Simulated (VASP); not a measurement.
# MnS with LDA: from relaxation to properties, part 5 of 5

Wanted: the relaxed cell of MnS and its properties. The cell is invented: it takes the structure of a Materials Project entry for MnSe (space group 225 there), with some of its atoms replaced by other elements, volume scaled by an estimate. It may not be a known or stable phase. The atoms of the start are displaced at random from the sites of a Fm-3m cell.

VASP 6.6.1, plane waves and PAW; the level of theory is named at each step.

Still holding for the runs below: The cell holds one magnetic atom, so no antiferromagnetic order fits into it. Experiment finds antiferromagnetic order in this phase (below 150 K, arxiv:1108.4537), so this ferromagnetic run describes another state. The k-mesh is coarse for a metal.

So far, moment of the cell, from the last line of the log (μB): step 2 (rough relaxation of the start cell) 3.78; step 6 (bands along the symmetry lines (LDA)) 3.28; step 7 (density of states (LDA)) 3.31; step 8 (core levels (LDA)) 3.28; step 9 (volume scan with LDA, volume scale 0.94) 3.05.

**10. Volume scan with LDA, volume scale 0.96**

Level of this step: LDA, spin-polarised from a ferromagnetic start; plane waves and PAW (Mn_pv, S) (VASP).

Contents of INCAR:

```
SYSTEM = MnS
PREC = Accurate
ENCUT = 400
EDIFF = 1E-06
NELM = 100
ISMEAR = 0
SIGMA = 0.05
LREAL = .FALSE.
ALGO = Normal
GGA = CA
NBANDS = 16
ISPIN = 2
MAGMOM = 3.055 0.047
LMAXMIX = 4
LORBIT = 11
LWAVE = .FALSE.
LCHARG = .FALSE.
ISIF = 2
```

Contents of POSCAR:

```
MnS
1.0
    0.0000000000      2.3429089273      2.3429089273
    2.3429089273      0.0000000000      2.3429089273
    2.3429089273      2.3429089273      0.0000000000
Mn S
1 1
Direct
    0.5000000000      0.5000000000      0.5000000000
    0.0000000000      0.0000000000      0.0000000000
```

Contents of KPOINTS:

```
Automatic mesh
0
Gamma
7 7 7
0 0 0
```

PAW data sets: Mn_pv and S (LDA family, release 64).

Run with:

```
$ mpirun -np 1 vasp_std
```

The log of the run:

```text
[... set-up lines as in an earlier step ...]
 entering main loop
       N       E                     dE             d eps       ncg     rms          rms(c)
DAV:   1     0.117028505512E+03    0.11703E+03   -0.94413E+03  1296   0.112E+03
DAV:   2    -0.123662577822E+02   -0.12939E+03   -0.12391E+03  1496   0.306E+02
DAV:   3    -0.165294884108E+02   -0.41632E+01   -0.41357E+01  1440   0.600E+01
DAV:   4    -0.165715968373E+02   -0.42108E-01   -0.42098E-01  1672   0.621E+00
DAV:   5    -0.165723370895E+02   -0.74025E-03   -0.74025E-03  1456   0.796E-01    0.159E+01
DAV:   6    -0.159991725033E+02    0.57316E+00   -0.97637E+00  1296   0.437E+01    0.117E+01
DAV:   7    -0.153766109077E+02    0.62256E+00   -0.25078E+00  1288   0.255E+01    0.660E+00
DAV:   8    -0.153643008349E+02    0.12310E-01   -0.82452E-02  1376   0.287E+00    0.335E+00
DAV:   9    -0.153601515045E+02    0.41493E-02   -0.14371E-02  1792   0.130E+00    0.680E-01
DAV:  10    -0.153618223832E+02   -0.16709E-02   -0.36701E-03  1392   0.635E-01    0.343E-01
DAV:  11    -0.153621229500E+02   -0.30057E-03   -0.65375E-04  1624   0.271E-01    0.116E-01
DAV:  12    -0.153621226669E+02    0.28311E-06   -0.79924E-05  1488   0.674E-02    0.689E-02
DAV:  13    -0.153621223382E+02    0.32869E-06   -0.67220E-06  1648   0.254E-02
   1 F= -.15362122E+02 E0= -.15360832E+02  d E =-.258098E-02  mag=     3.0996
```

The job ended after 4.4 s (1 MPI rank of Intel Xeon 6975P-C (Granite Rapids), shared host; peak memory 0.13 GiB).

Parts of OUTCAR (step 10):

```text
   ENCUT  =  400.0 eV  29.40 Ry    5.42 a.u.   5.40  5.40  5.40*2*pi/ulx,y,z

   NELECT =      19.0000    total number of electrons

 E-fermi :  10.1347

 spin component 1
 k-point     1 :       0.0000    0.0000    0.0000
  band No.  band energies     occupation
    ...
      8       7.3051      1.00000
      9       7.3051      1.00000
     10       8.2649      1.00000
     11       8.2649      1.00000
     12       8.2649      1.00000
     13      15.1946      0.00000
     14      20.0706      0.00000
     15      20.0706      0.00000
     16      20.0706      0.00000

 k-point     2 :       0.1429    0.0000    0.0000
  band No.  band energies     occupation
    ...
      8       7.3513      1.00000
      9       7.3513      1.00000
     10       8.2796      1.00000
     11       9.5654      1.00000
     12       9.5654      1.00000
     13      16.1345      0.00000
     14      18.6262      0.00000
     15      19.8568      0.00000
     16      19.8568      0.00000

  Total        0.6670680      0.6670680      0.6670680      0.0000000      0.0000000      0.0000000
  in kB       41.5512837     41.5512837     41.5512837      0.0000000      0.0000000      0.0000000
  external PRESSURE =      41.5512837 kB  Pullay stress =       0.0000000 kB

 POSITION                                       TOTAL-FORCE (eV/Angst)
 -----------------------------------------------------------------------------------
      2.34291      2.34291      2.34291         0.000000      0.000000     -0.000000
      0.00000      0.00000      0.00000        -0.000000     -0.000000      0.000000
 -----------------------------------------------------------------------------------
    total drift:                                0.000000     -0.000000      0.000000

  FREE ENERGIE OF THE ION-ELECTRON SYSTEM (eV)
  ---------------------------------------------------
  free  energy   TOTEN  =       -15.3621223382 eV

  energy  without entropy=      -15.3595413580  energy(sigma->0) =      -15.36083185

 magnetization (x)
# of ion       s       p       d       tot
------------------------------------------
    1        0.049   0.031   2.811   2.892
    2        0.016   0.032   0.000   0.048
--------------------------------------------------
tot          0.065   0.063   2.811   2.940

[... 4 parts as in an earlier step ...]

[... 17 further parts left out ...]
```

This step gave:

| Quantity | Value |
| --- | --- |
| SCF cycles | 13 |
| free energy (TOTEN) | -15.36 eV |
| energy at zero smearing | -15.36 eV |
| Fermi energy | 10.13 eV |
| pressure | 4.155 GPa |
| moment of the cell, from the last line of the log | 3.100 μB |

Spin moment in the PAW sphere by atom:

| atom | spin moment in the PAW sphere (μB) |
| --- | --- |
| Mn1 | 2.89 |
| S2 | 0.05 |

The pressure falls from 7.82 to 4.16 GPa.

The run ends at a pressure of 4.16 GPa.

**11. Volume scan with LDA, volume scale 0.98**

INCAR is that of step 10.

Contents of POSCAR:

```
MnS
1.0
    0.0000000000      2.3590674305      2.3590674305
    2.3590674305      0.0000000000      2.3590674305
    2.3590674305      2.3590674305      0.0000000000
Mn S
1 1
Direct
    0.5000000000      0.5000000000      0.5000000000
    0.0000000000      0.0000000000      0.0000000000
```

KPOINTS is that of step 10.

Run with:

```
$ mpirun -np 1 vasp_std
```

The log of the run:

```text
[... set-up lines as in an earlier step ...]
 entering main loop
       N       E                     dE             d eps       ncg     rms          rms(c)
DAV:   1     0.121411915635E+03    0.12141E+03   -0.92946E+03  1280   0.109E+03
DAV:   2    -0.120630521612E+02   -0.13347E+03   -0.12795E+03  1416   0.309E+02
DAV:   3    -0.165432869122E+02   -0.44802E+01   -0.44568E+01  1536   0.627E+01
DAV:   4    -0.165862270894E+02   -0.42940E-01   -0.42935E-01  1568   0.625E+00
[...]
DAV:  13    -0.153738399222E+02   -0.62011E-05   -0.30943E-05  1448   0.462E-02    0.431E-02
DAV:  14    -0.153738430974E+02   -0.31753E-05   -0.16473E-05  1504   0.422E-02    0.975E-03
DAV:  15    -0.153738430629E+02    0.34531E-07   -0.16574E-06  1056   0.984E-03
   1 F= -.15373843E+02 E0= -.15372147E+02  d E =-.339203E-02  mag=     3.1479
```

Elapsed: 5 s, on 1 MPI rank; peak memory 0.13 GiB.

OUTCAR, selected parts (step 11):

```text
  Total        0.2271338      0.2271338      0.2271338      0.0000000      0.0000000      0.0000000
  in kB       13.8593005     13.8593005     13.8593005      0.0000000      0.0000000      0.0000000
  external PRESSURE =      13.8593005 kB  Pullay stress =       0.0000000 kB

 POSITION                                       TOTAL-FORCE (eV/Angst)
 -----------------------------------------------------------------------------------
      2.35907      2.35907      2.35907         0.000000      0.000000      0.000000
      0.00000      0.00000      0.00000        -0.000000     -0.000000      0.000000
 -----------------------------------------------------------------------------------
    total drift:                                0.000000     -0.000000      0.000000

  FREE ENERGIE OF THE ION-ELECTRON SYSTEM (eV)
  ---------------------------------------------------
  free  energy   TOTEN  =       -15.3738430629 eV

  energy  without entropy=      -15.3704510352  energy(sigma->0) =      -15.37214705

 magnetization (x)
# of ion       s       p       d       tot
------------------------------------------
    1        0.048   0.031   2.859   2.939
    2        0.016   0.029   0.000   0.044
--------------------------------------------------
tot          0.064   0.060   2.859   2.983

[... 1 part as in an earlier step ...]

[... 2 further parts left out ...]
[key lines of the parts left out:]
E-fermi :   9.8796
```

The pressure falls from 4.16 to 1.39 GPa.

The run ends at a pressure of 1.39 GPa.

**12. Volume scan with LDA, volume scale 1**

INCAR is that of step 11.

Contents of POSCAR:

```
MnS
1.0
    0.0000000000      2.3750075588      2.3750075588
    2.3750075588      0.0000000000      2.3750075588
    2.3750075588      2.3750075588      0.0000000000
Mn S
1 1
Direct
    0.5000000000      0.5000000000      0.5000000000
    0.0000000000      0.0000000000      0.0000000000
```

KPOINTS is that of step 11.

Run with:

```
$ mpirun -np 1 vasp_std
```

The log of the run:

```text
[... set-up lines as in an earlier step ...]
 entering main loop
       N       E                     dE             d eps       ncg     rms          rms(c)
[... 14 cycles as in an earlier step ...]
   1 F= -.15379187E+02 E0= -.15377961E+02  d E =-.245159E-02  mag=     3.2822
```

Run time: 4.4 s. Hardware: 1 MPI rank; peak memory 0.13 GiB.

Parts of OUTCAR (step 12):

```text
[... 7 parts as in an earlier step ...]

[... 1 further part left out ...]
[key lines of the parts left out:]
E-fermi :   9.6343
```

Spin moment in the PAW sphere by atom:

| atom | spin moment in the PAW sphere (μB) |
| --- | --- |
| Mn1 | 3.06 |
| S2 | 0.05 |

The pressure falls from 1.39 to -0.16 GPa, so it vanishes between these two volumes.

**13. Volume scan with LDA, volume scale 1.02**

INCAR is that of step 12.

Contents of POSCAR:

```
MnS
1.0
    0.0000000000      2.3907365441      2.3907365441
    2.3907365441      0.0000000000      2.3907365441
    2.3907365441      2.3907365441      0.0000000000
Mn S
1 1
Direct
    0.5000000000      0.5000000000      0.5000000000
    0.0000000000      0.0000000000      0.0000000000
```

KPOINTS is that of step 12.

Run with:

```
$ mpirun -np 1 vasp_std
```

The log of the run:

```text
[... set-up lines as in an earlier step ...]
 entering main loop
       N       E                     dE             d eps       ncg     rms          rms(c)
DAV:   1     0.121369247892E+03    0.12137E+03   -0.94747E+03  1280   0.110E+03
DAV:   2    -0.119899846654E+02   -0.13336E+03   -0.12783E+03  1400   0.307E+02
DAV:   3    -0.165449050992E+02   -0.45549E+01   -0.45276E+01  1608   0.624E+01
DAV:   4    -0.165888480422E+02   -0.43943E-01   -0.43930E-01  1496   0.626E+00
[...]
DAV:  12    -0.153800370571E+02    0.34970E-05   -0.83037E-05  1408   0.638E-02    0.743E-02
DAV:  13    -0.153800348625E+02    0.21946E-05   -0.82359E-06  1504   0.379E-02    0.236E-02
DAV:  14    -0.153800347410E+02    0.12154E-06   -0.22955E-06  1008   0.109E-02
   1 F= -.15380035E+02 E0= -.15378957E+02  d E =-.215622E-02  mag=     3.4130
```

The job ended after 4.6 s (1 MPI rank; peak memory 0.13 GiB).

From OUTCAR (step 13):

```text
  Total       -0.1884820     -0.1884820     -0.1884820     -0.0000000     -0.0000000      0.0000000
  in kB      -11.0498197    -11.0498197    -11.0498197     -0.0000000     -0.0000000      0.0000000
  external PRESSURE =     -11.0498197 kB  Pullay stress =       0.0000000 kB

 POSITION                                       TOTAL-FORCE (eV/Angst)
 -----------------------------------------------------------------------------------
      2.39074      2.39074      2.39074         0.000000      0.000000      0.000000
      0.00000      0.00000      0.00000        -0.000000     -0.000000     -0.000000
 -----------------------------------------------------------------------------------
    total drift:                                0.000000     -0.000000      0.000000

  FREE ENERGIE OF THE ION-ELECTRON SYSTEM (eV)
  ---------------------------------------------------
  free  energy   TOTEN  =       -15.3800347410 eV

  energy  without entropy=      -15.3778785194  energy(sigma->0) =      -15.37895663

 magnetization (x)
# of ion       s       p       d       tot
------------------------------------------
    1        0.048   0.033   3.095   3.176
    2        0.021   0.025   0.000   0.046
--------------------------------------------------
tot          0.069   0.058   3.095   3.222

[... 1 part as in an earlier step ...]

[... 2 further parts left out ...]
[key lines of the parts left out:]
E-fermi :   9.4098
```

The pressure falls from -0.16 to -1.10 GPa.

The run ends at a pressure of -1.10 GPa.

**14. Volume scan with LDA, volume scale 1.04**

INCAR is that of step 13.

Contents of POSCAR:

```
MnS
1.0
    0.0000000000      2.4062612423      2.4062612423
    2.4062612423      0.0000000000      2.4062612423
    2.4062612423      2.4062612423      0.0000000000
Mn S
1 1
Direct
    0.5000000000      0.5000000000      0.5000000000
    0.0000000000      0.0000000000      0.0000000000
```

KPOINTS is that of step 13.

Run with:

```
$ mpirun -np 1 vasp_std
```

The log of the run:

```text
[... set-up lines as in an earlier step ...]
 entering main loop
       N       E                     dE             d eps       ncg     rms          rms(c)
DAV:   1     0.117802411901E+03    0.11780E+03   -0.93658E+03  1280   0.108E+03
DAV:   2    -0.120616312094E+02   -0.12986E+03   -0.12453E+03  1424   0.302E+02
DAV:   3    -0.165318173516E+02   -0.44702E+01   -0.44442E+01  1544   0.612E+01
DAV:   4    -0.165782810776E+02   -0.46464E-01   -0.46425E-01  1576   0.638E+00
[...]
DAV:  12    -0.153740434905E+02    0.25969E-05   -0.39615E-05  1456   0.550E-02    0.524E-02
DAV:  13    -0.153740446336E+02   -0.11431E-05   -0.19950E-06  1472   0.131E-02    0.213E-02
DAV:  14    -0.153740445797E+02    0.53892E-07   -0.87708E-07   704   0.881E-03
   1 F= -.15374045E+02 E0= -.15372956E+02  d E =-.217644E-02  mag=     3.4141
```

Run time: 4.4 s. Hardware: 1 MPI rank; peak memory 0.13 GiB.

OUTCAR, selected parts (step 14):

```text
  Total       -0.6700151     -0.6700151     -0.6700151     -0.0000000     -0.0000000      0.0000000
  in kB      -38.5244880    -38.5244880    -38.5244880     -0.0000000     -0.0000000      0.0000000
  external PRESSURE =     -38.5244880 kB  Pullay stress =       0.0000000 kB

 POSITION                                       TOTAL-FORCE (eV/Angst)
 -----------------------------------------------------------------------------------
      2.40626      2.40626      2.40626         0.000000      0.000000      0.000000
      0.00000      0.00000      0.00000        -0.000000     -0.000000     -0.000000
 -----------------------------------------------------------------------------------
    total drift:                                0.000000     -0.000000      0.000000

  FREE ENERGIE OF THE ION-ELECTRON SYSTEM (eV)
  ---------------------------------------------------
  free  energy   TOTEN  =       -15.3740445797 eV

  energy  without entropy=      -15.3718681436  energy(sigma->0) =      -15.37295636

 magnetization (x)
# of ion       s       p       d       tot
------------------------------------------
    1        0.047   0.031   3.108   3.187
    2        0.020   0.018   0.000   0.039
--------------------------------------------------
tot          0.067   0.050   3.108   3.225

[... 1 part as in an earlier step ...]

[... 2 further parts left out ...]
[key lines of the parts left out:]
E-fermi :   9.1829
```

The pressure falls from -1.10 to -3.85 GPa.

The run ends at a pressure of -3.85 GPa.

**15. Volume scan with LDA, volume scale 1.06**

A prediction first. A parabola through the 6 pressures of evenly scaled cells so far, P = -0.27 -96.4 t +477 t² GPa with t = ln(V/V₁) and V₁ the volume at scale 1, gives -4.27 GPa at t = +0.0583.

INCAR is that of step 14.

Contents of POSCAR:

```
MnS
1.0
    0.0000000000      2.4215881603      2.4215881603
    2.4215881603      0.0000000000      2.4215881603
    2.4215881603      2.4215881603      0.0000000000
Mn S
1 1
Direct
    0.5000000000      0.5000000000      0.5000000000
    0.0000000000      0.0000000000      0.0000000000
```

KPOINTS is that of step 14.

Run with:

```
$ mpirun -np 1 vasp_std
```

The log of the run:

```text
[... set-up lines as in an earlier step ...]
 entering main loop
       N       E                     dE             d eps       ncg     rms          rms(c)
DAV:   1     0.117322249191E+03    0.11732E+03   -0.94247E+03  1288   0.109E+03
DAV:   2    -0.120442946465E+02   -0.12937E+03   -0.12422E+03  1432   0.302E+02
DAV:   3    -0.165146397412E+02   -0.44703E+01   -0.44464E+01  1576   0.613E+01
DAV:   4    -0.165607408337E+02   -0.46101E-01   -0.46078E-01  1552   0.635E+00
[...]
DAV:  12    -0.153596038132E+02    0.31129E-05   -0.30757E-05  1464   0.468E-02    0.494E-02
DAV:  13    -0.153596056492E+02   -0.18360E-05   -0.31827E-06  1424   0.182E-02    0.222E-02
DAV:  14    -0.153596059536E+02   -0.30447E-06   -0.11068E-06   728   0.104E-02
   1 F= -.15359606E+02 E0= -.15358488E+02  d E =-.223499E-02  mag=     3.4141
```

It took 4.4 s on 1 MPI rank; peak memory 0.13 GiB.

OUTCAR, selected parts (step 15):

```text
  Total       -1.1142269     -1.1142269     -1.1142269      0.0000000     -0.0000000      0.0000000
  in kB      -62.8569617    -62.8569617    -62.8569617      0.0000000     -0.0000000      0.0000000
  external PRESSURE =     -62.8569617 kB  Pullay stress =       0.0000000 kB

 POSITION                                       TOTAL-FORCE (eV/Angst)
 -----------------------------------------------------------------------------------
      2.42159      2.42159      2.42159         0.000000      0.000000     -0.000000
      0.00000      0.00000      0.00000        -0.000000     -0.000000      0.000000
 -----------------------------------------------------------------------------------
    total drift:                                0.000000     -0.000000      0.000000

  FREE ENERGIE OF THE ION-ELECTRON SYSTEM (eV)
  ---------------------------------------------------
  free  energy   TOTEN  =       -15.3596059536 eV

  energy  without entropy=      -15.3573709631  energy(sigma->0) =      -15.35848846

 magnetization (x)
# of ion       s       p       d       tot
------------------------------------------
    1        0.046   0.030   3.120   3.196
    2        0.020   0.012   0.000   0.032
--------------------------------------------------
tot          0.065   0.042   3.120   3.227

[... 1 part as in an earlier step ...]

[... 2 further parts left out ...]
[key lines of the parts left out:]
E-fermi :   8.9632
```

The pressure falls from -3.85 to -6.29 GPa. The parabola predicted -4.27 GPa, +2.01 GPa off.

**16. The series together**

Times are for 1 MPI rank of Intel Xeon 6975P-C (Granite Rapids), shared host. The series side by side:

| no. | volume scale | energy above the lowest point (meV/atom) | pressure (GPa) | time | memory (GiB) |
| --- | --- | --- | --- | --- | --- |
| 1 | 0.94 | 21.12 | 7.819 | 4.4 s | 0.13 |
| 2 | 0.96 | 9.06 | 4.155 | 4.4 s | 0.13 |
| 3 | 0.98 | 3.4 | 1.386 | 5 s | 0.13 |
| 4 | 1 | 0.5 | -0.1586 | 4.4 s | 0.13 |
| 5 | 1.02 | 0 | -1.105 | 4.6 s | 0.13 |
| 6 | 1.04 | 3 | -3.852 | 4.4 s | 0.13 |
| 7 | 1.06 | 10.23 | -6.286 | 4.4 s | 0.13 |

**17. Fit for LDA**

This step: Birch-Murnaghan fit, LDA; plane waves and PAW (VASP 6.6.1).

This step runs nothing: it gathers the runs above.

Numbers from this step:

- pressure derivative of the bulk modulus: 3.022
- r.m.s. error of the fit: 5.05e-4 eV/atom
- minimum inside the sampled range: yes
- bulk modulus: 99.85 GPa
- equilibrium volume of the fit: 13.51 Å³/atom

Table of energy above the fitted minimum by volume:

| volume (Å³/atom) | energy above the fitted minimum (eV/atom) |
| --- | --- |
| 12.593 | 0.0215 |
| 12.861 | 0.00947 |
| 13.129 | 0.00381 |
| 13.397 | 9.0e-4 |
| 13.665 | 4.0e-4 |
| 13.932 | 0.00340 |
| 14.200 | 0.0106 |

The fitted volume lies +0.83 % from the relaxed one. At a finite cutoff and mesh the minimum of the energy and the zero of the stress don't quite coincide, and the relaxation stops at a threshold.

**18. What came out**

* relaxed volume: 13.40 Å³/atom
* relaxed conventional cell a, b, c: 4.750, 4.750, 4.750 Å
* space group after relaxing, within 0.02 Å: Fm-3m (No. 225)
* moment of the cell (7×7×7 mesh): 3.28 μB
* largest site moment (7×7×7 mesh): 3.06 μB on Mn1
* band gap: none, a metal
* DOS at the Fermi level: 1.86 states/eV/cell
* shallowest level of the frozen cores: Mn1 3s, 78.5 eV deep
* bulk modulus from the fit: 99.8 GPa
* volume from the fit: 13.5 Å³/atom

**Reading.** With LDA, MnS relaxes to 13.40 Å³/atom in space group Fm-3m, comes out as a metal, keeps moments of up to 3.06 μB (7×7×7 mesh) and has a bulk modulus of 99.8 GPa. Bands along the symmetry lines (LDA), spin up: Of the bands kept, 2 cross the Fermi level on this path. Bands along the symmetry lines (LDA), spin down: Of the bands kept, 5 cross the Fermi level on this path. The k-sampling is coarse for a metal, so the Fermi level, moments, pressures and the shape of the cell carry errors. Only the typed magnetic starts were tried, so the magnetic ground state may differ and with it the other results. No search among competing phases was made. All values are for a static lattice at zero temperature.

[Lines on the potential files, build, host, timing and source positions are cut from VASP's logs without a mark.]

[Logs are printed without paths, hosts, clocks, repeated set-up lines and the standing remarks that a program may print on its own settings, such as how far it seeks lower states.]

[Hosts, paths, dates, database ids (printed as entryN), source tags and the programs' standing remarks are cut or masked in the printed files.]

[A measured line is paired with the nearest computed mode of its activity, which favours agreement.]

[In band tables of VASP the shares of atoms and orbitals are scaled to a sum of 1 inside the atoms' spheres.]
